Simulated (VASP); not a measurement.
# LaCoPO with PBE + D3(BJ) + U: from relaxation to properties

What structure and properties does PBE + D3(BJ) + U give LaCoPO, and how near are they to the measured ones? The steps: full relaxation (PBE + D3(BJ) + U), second relaxation, density, ELF and potential (PBE + D3(BJ) + U), band structure (PBE + D3(BJ) + U), density of states (PBE + D3(BJ) + U), zone-centre phonons (PBE + D3(BJ) + U), band structure (PBE + D3(BJ) + U), changed input and bands along the symmetry lines (PBE + D3(BJ) + U), changed input. The start is a computed cell from the Materials Project.

Calculated with VASP 6.6.1; PBE with D3(BJ), DFT+U (Co d 3 eV), spin-polarised from a ferromagnetic start; plane waves and PAW (La, Co, P, O).

Experimental background.

“Common effect of chemical and external pressures on the magnetic properties of RECoPO (RE = La, Pr)” (2012, arxiv:1212.5087) reports for LaCoPO, 1111-type tetragonal, by X-ray powder diffraction, Rietveld (loose powder from solid-state reaction): lattice constant c 8.365 Å at 300 K [room temperature; the bracketed digit seems to be a further digit (8.3650), not an …]; moment of Co (ordered moment per Co) 0.3 ± 0.02 μB at 5 K [estimated from powder magnetization curves in applied field; weakly itinerant …].

### Step 1. The structure

Before any relaxation, the start is as follows. It takes space group P4/nmm (No. 129, tetragonal). Conventional cell: a = 3.991 Å, b = 3.991 Å, c = 8.265 Å, α = 90.00°, β = 90.00°, γ = 90.00°. La has 4 O at 2.36 Å nearest. Nearest to Co lie 4 P at 2.22 Å. Nearest to P lie 4 Co at 2.22 Å. O has 4 La at 2.36 Å nearest. Farther neighbours and most contacts between anions are not listed.

Coordinates:

```xyz
8
Lattice="3.9913 0.0000 0.0000 0.0000 3.9913 0.0000 0.0000 0.0000 8.2649" Properties=species:S:1:pos:R:3 pbc="T T T"
La    0.0000    1.9956    6.9993
La    1.9956    0.0000    1.2656
Co    1.9956    1.9956    4.1325
Co    0.0000    0.0000    4.1325
P     1.9956    0.0000    5.1108
P     0.0000    1.9956    3.1542
O     0.0000    0.0000    0.0000
O     1.9956    1.9956    0.0000
```

### Step 2. Full relaxation (PBE + D3(BJ) + U)

Properties are meant for the cell that this level of theory prefers, so cell and atoms are relaxed first (ISIF = 3) until forces and stress are small; EDIFFG sets the threshold. PBE, the usual starting point, adds the gradient of the density. A dispersion term adds the long-range attraction that semilocal functionals lack. D3 with Becke-Johnson damping keeps a finite attraction at short range. A Hubbard U penalises fractional filling of the localised shell, which semilocal functionals favour.

The input, INCAR:

```
SYSTEM = LaCoPO
PREC = Accurate
ENCUT = 520
EDIFF = 1E-06
NELM = 150
ISMEAR = 0
SIGMA = 0.05
LREAL = .FALSE.
ALGO = Normal
GGA = PE
IVDW = 12
NBANDS = 46
ISPIN = 2
MAGMOM = 0 0 2 2 0 0 0 0
LDAU = .TRUE.
LDAUTYPE = 2
LDAUL = -1 2 -1 -1
LDAUU = 0 3 0 0
LDAUJ = 0 0 0 0
LDAUPRINT = 1
LASPH = .TRUE.
LMAXMIX = 6
AMIX = 0.2
BMIX = 1E-04
AMIX_MAG = 0.8
BMIX_MAG = 1E-04
LORBIT = 11
LWAVE = .FALSE.
LCHARG = .FALSE.
KPAR = 4
IBRION = 2
NSW = 60
ISIF = 3
EDIFFG = -0.01
```

The input, POSCAR:

```
LaCoPO
1.0
    3.9912560000      0.0000000000      0.0000000000
    0.0000000000      3.9912560000      0.0000000000
    0.0000000000      0.0000000000      8.2649260000
La Co P O
2 2 2 2
Direct
    0.0000000000      0.5000000000      0.8468680000
    0.5000000000      0.0000000000      0.1531320000
    0.5000000000      0.5000000000      0.5000000000
    0.0000000000      0.0000000000      0.5000000000
    0.5000000000      0.0000000000      0.6183690000
    0.0000000000      0.5000000000      0.3816310000
    0.0000000000      0.0000000000      0.0000000000
    0.5000000000      0.5000000000      0.0000000000
```

The input, KPOINTS:

```
Automatic mesh
0
Gamma
5 5 3
0 0 0
```

PAW data sets: La, Co, P and O (PBE family, release 64).

Run with:

```
$ mpirun -np 4 vasp_std
```

Output:

```text
[banner, memory and clock lines left out]
running    4 mpi-ranks, on    1 nodes
 distrk:  each k-point on    1 cores,    4 groups
 distr:  one band on    1 cores,    1 groups

 POSCAR found type information on POSCAR LaCoP O
 POSCAR found :  4 types and       8 ions
 LDA part: xc-table for (Slater+PW92), standard interpolation
 POSCAR, INCAR and KPOINTS ok, starting setup
 FFT: planning ... GRIDC
 FFT: planning ... GRID_SOFT
 FFT: planning ... GRID
 WAVECAR not read
 entering main loop
       N       E                     dE             d eps       ncg     rms          rms(c)
DAV:   1     0.652588876832E+03    0.65259E+03   -0.23274E+04  2288   0.197E+03
DAV:   2     0.116964550766E+03   -0.53562E+03   -0.47679E+03  2432   0.362E+02
DAV:   3    -0.378780534873E+02   -0.15484E+03   -0.14316E+03  2930   0.191E+02
DAV:   4    -0.619434561820E+02   -0.24065E+02   -0.23006E+02  3890   0.781E+01
DAV:   5    -0.636677118276E+02   -0.17243E+01   -0.17040E+01  4030   0.234E+01    0.276E+01
DAV:   6    -0.619900542660E+02    0.16777E+01   -0.14734E+02  3856   0.828E+01    0.323E+01
DAV:   7    -0.547055870571E+02    0.72845E+01   -0.41335E+01  3620   0.617E+01    0.105E+01
DAV:   8    -0.553982747688E+02   -0.69269E+00   -0.16072E+01  4016   0.201E+01    0.786E+00
DAV:   9    -0.553719390869E+02    0.26336E-01   -0.15071E+00  4064   0.848E+00    0.489E+00
DAV:  10    -0.553481647935E+02    0.23774E-01   -0.64069E-01  4160   0.649E+00    0.245E+00
DAV:  11    -0.553451950156E+02    0.29698E-02   -0.11625E-01  3688   0.275E+00    0.125E+00
DAV:  12    -0.553520987679E+02   -0.69038E-02   -0.30692E-02  3736   0.128E+00    0.408E-01
DAV:  13    -0.553534696014E+02   -0.13708E-02   -0.97886E-03  4000   0.693E-01    0.200E-01
DAV:  14    -0.553539480738E+02   -0.47847E-03   -0.24912E-03  3568   0.325E-01    0.124E-01
DAV:  15    -0.553540529437E+02   -0.10487E-03   -0.47607E-04  4016   0.160E-01    0.862E-02
DAV:  16    -0.553541297621E+02   -0.76818E-04   -0.18156E-04  4112   0.871E-02    0.427E-02
DAV:  17    -0.553541499081E+02   -0.20146E-04   -0.37353E-05  3272   0.384E-02    0.159E-02
DAV:  18    -0.553541545876E+02   -0.46795E-05   -0.14730E-05  3640   0.257E-02    0.772E-03
DAV:  19    -0.553541551957E+02   -0.60809E-06   -0.20129E-06  2400   0.124E-02
   1 F= -.58146426E+02 E0= -.58145867E+02  d E =-.581464E+02  mag=     1.3599
 curvature:   0.00 expect dE= 0.000E+00 dE for cont linesearch  0.000E+00
 trial: gam= 0.00000 g(F)=  0.105E-02 g(S)=  0.171E+00 ort = 0.000E+00 (trialstep = 0.100E+01)
 search vector abs. value=  0.173E+00
 bond charge predicted
       N       E                     dE             d eps       ncg     rms          rms(c)
DAV:   1    -0.567490878256E+02   -0.13949E+01   -0.33253E+01  2952   0.445E+01    0.106E+01
DAV:   2    -0.559177223465E+02    0.83137E+00   -0.85626E+00  3504   0.363E+01    0.550E+00
DAV:   3    -0.554011103020E+02    0.51661E+00   -0.16391E+00  3336   0.208E+01    0.355E+00
DAV:   4    -0.552666127545E+02    0.13450E+00   -0.20168E+00  3944   0.829E+00    0.206E+00
DAV:   5    -0.552036839274E+02    0.62929E-01   -0.30353E-01  4360   0.583E+00    0.973E-01
DAV:   6    -0.552162594767E+02   -0.12576E-01   -0.53785E-01  4120   0.365E+00    0.121E+00
DAV:   7    -0.551876109322E+02    0.28649E-01   -0.13702E-01  3904   0.227E+00    0.484E-01
DAV:   8    -0.551896021557E+02   -0.19912E-02   -0.40124E-02  3872   0.970E-01    0.354E-01
DAV:   9    -0.551893242150E+02    0.27794E-03   -0.36138E-03  3866   0.497E-01    0.243E-01
DAV:  10    -0.551889624335E+02    0.36178E-03   -0.11204E-03  4096   0.364E-01    0.611E-02
DAV:  11    -0.551890460651E+02   -0.83632E-04   -0.74649E-04  3632   0.130E-01    0.454E-02
DAV:  12    -0.551891094590E+02   -0.63394E-04   -0.26772E-04  4138   0.779E-02    0.641E-02
DAV:  13    -0.551890589828E+02    0.50476E-04   -0.11441E-04  3978   0.691E-02    0.387E-02
DAV:  14    -0.551890447493E+02    0.14233E-04   -0.75879E-05  3930   0.444E-02    0.163E-02
DAV:  15    -0.551890420507E+02    0.26986E-05   -0.10107E-05  4168   0.184E-02    0.912E-03
DAV:  16    -0.551890406822E+02    0.13685E-05   -0.70405E-06  3374   0.138E-02    0.255E-03
DAV:  17    -0.551890407950E+02   -0.11285E-06   -0.80993E-07  1566   0.741E-03
   2 F= -.58147059E+02 E0= -.58146561E+02  d E =-.633539E-03  mag=     1.3600
[... from here on, the cycles between the ionic steps are left out ...]
   3 F= -.58191236E+02 E0= -.58190710E+02  d E =-.448099E-01  mag=     1.3600
   4 F= -.58201625E+02 E0= -.58201132E+02  d E =-.103890E-01  mag=     1.3600
   5 F= -.58203199E+02 E0= -.58202722E+02  d E =-.119633E-01  mag=     1.3600
   6 F= -.58203212E+02 E0= -.58202737E+02  d E =-.119765E-01  mag=     1.3600
   7 F= -.58204481E+02 E0= -.58204012E+02  d E =-.126851E-02  mag=     1.3600
   8 F= -.58204681E+02 E0= -.58204217E+02  d E =-.146868E-02  mag=     1.3600
   9 F= -.58204684E+02 E0= -.58204220E+02  d E =-.147216E-02  mag=     1.3600
  10 F= -.58204685E+02 E0= -.58204220E+02  d E =-.147241E-02  mag=     1.3600
  11 F= -.58204633E+02 E0= -.58204167E+02  d E =-.142086E-02  mag=     1.3600
  12 F= -.58204683E+02 E0= -.58204218E+02  d E =-.147053E-02  mag=     1.3600
  13 F= -.58204683E+02 E0= -.58204220E+02  d E =-.258916E-06  mag=     1.3600
 trial-energy change:   -0.000000  1 .order   -0.000017   -0.000073    0.000040
 step:   0.4816(harm=  0.7208)  dis= 0.00021  next Energy=   -58.204697 (dE=-0.145E-04)
 bond charge predicted
       N       E                     dE             d eps       ncg     rms          rms(c)
DAV:   1    -0.553039989094E+02   -0.17904E-02   -0.39477E-03  3514   0.551E-01    0.104E-01
DAV:   2    -0.553038953541E+02    0.10356E-03   -0.84143E-04  3480   0.350E-01    0.550E-02
DAV:   3    -0.553038496943E+02    0.45660E-04   -0.16306E-04  3832   0.181E-01    0.367E-02
DAV:   4    -0.553038335333E+02    0.16161E-04   -0.18887E-04  3968   0.699E-02    0.179E-02
DAV:   5    -0.553038280339E+02    0.54994E-05   -0.38379E-05  4008   0.569E-02    0.104E-02
DAV:   6    -0.553038276482E+02    0.38565E-06   -0.37762E-05  4324   0.340E-02    0.106E-02
DAV:   7    -0.553038256808E+02    0.19675E-05   -0.55618E-06  3184   0.155E-02    0.656E-03
DAV:   8    -0.553038251148E+02    0.56596E-06   -0.21253E-06  2008   0.809E-03
  14 F= -.58204700E+02 E0= -.58204236E+02  d E =-.173174E-04  mag=     1.3600
 curvature:  -0.23 expect dE=-0.624E-05 dE for cont linesearch -0.179E-06
 trial: gam= 0.54511 g(F)=  0.213E-05 g(S)=  0.248E-04 ort =-0.722E-05 (trialstep = 0.986E+00)
 search vector abs. value=  0.392E-04
 reached required accuracy - stopping structural energy minimisation
```

The job ended after 6.8 min (4 MPI ranks of Intel Xeon Platinum 8559C (Emerald Rapids), shared host; peak memory 1.5 GiB; 27 min of CPU time).

Lines that name or quote the potential files are left out of all logs, and their timing lines are given in words.

(Part 1 of 8 ends here.)

[Lines on the potential files, build, host, timing and source positions are cut from VASP's logs without a mark.]

[Logs are printed without paths, hosts, clocks, repeated set-up lines and the standing remarks that a program may print on its own settings, such as how far it seeks lower states.]

[Hosts, paths, dates, database ids (printed as entryN), source tags and the programs' standing remarks are cut or masked in the printed files.]

[A measured line is paired with the nearest computed mode of its activity, which favours agreement.]

[In band tables of VASP the shares of atoms and orbitals are scaled to a sum of 1 inside the atoms' spheres.]
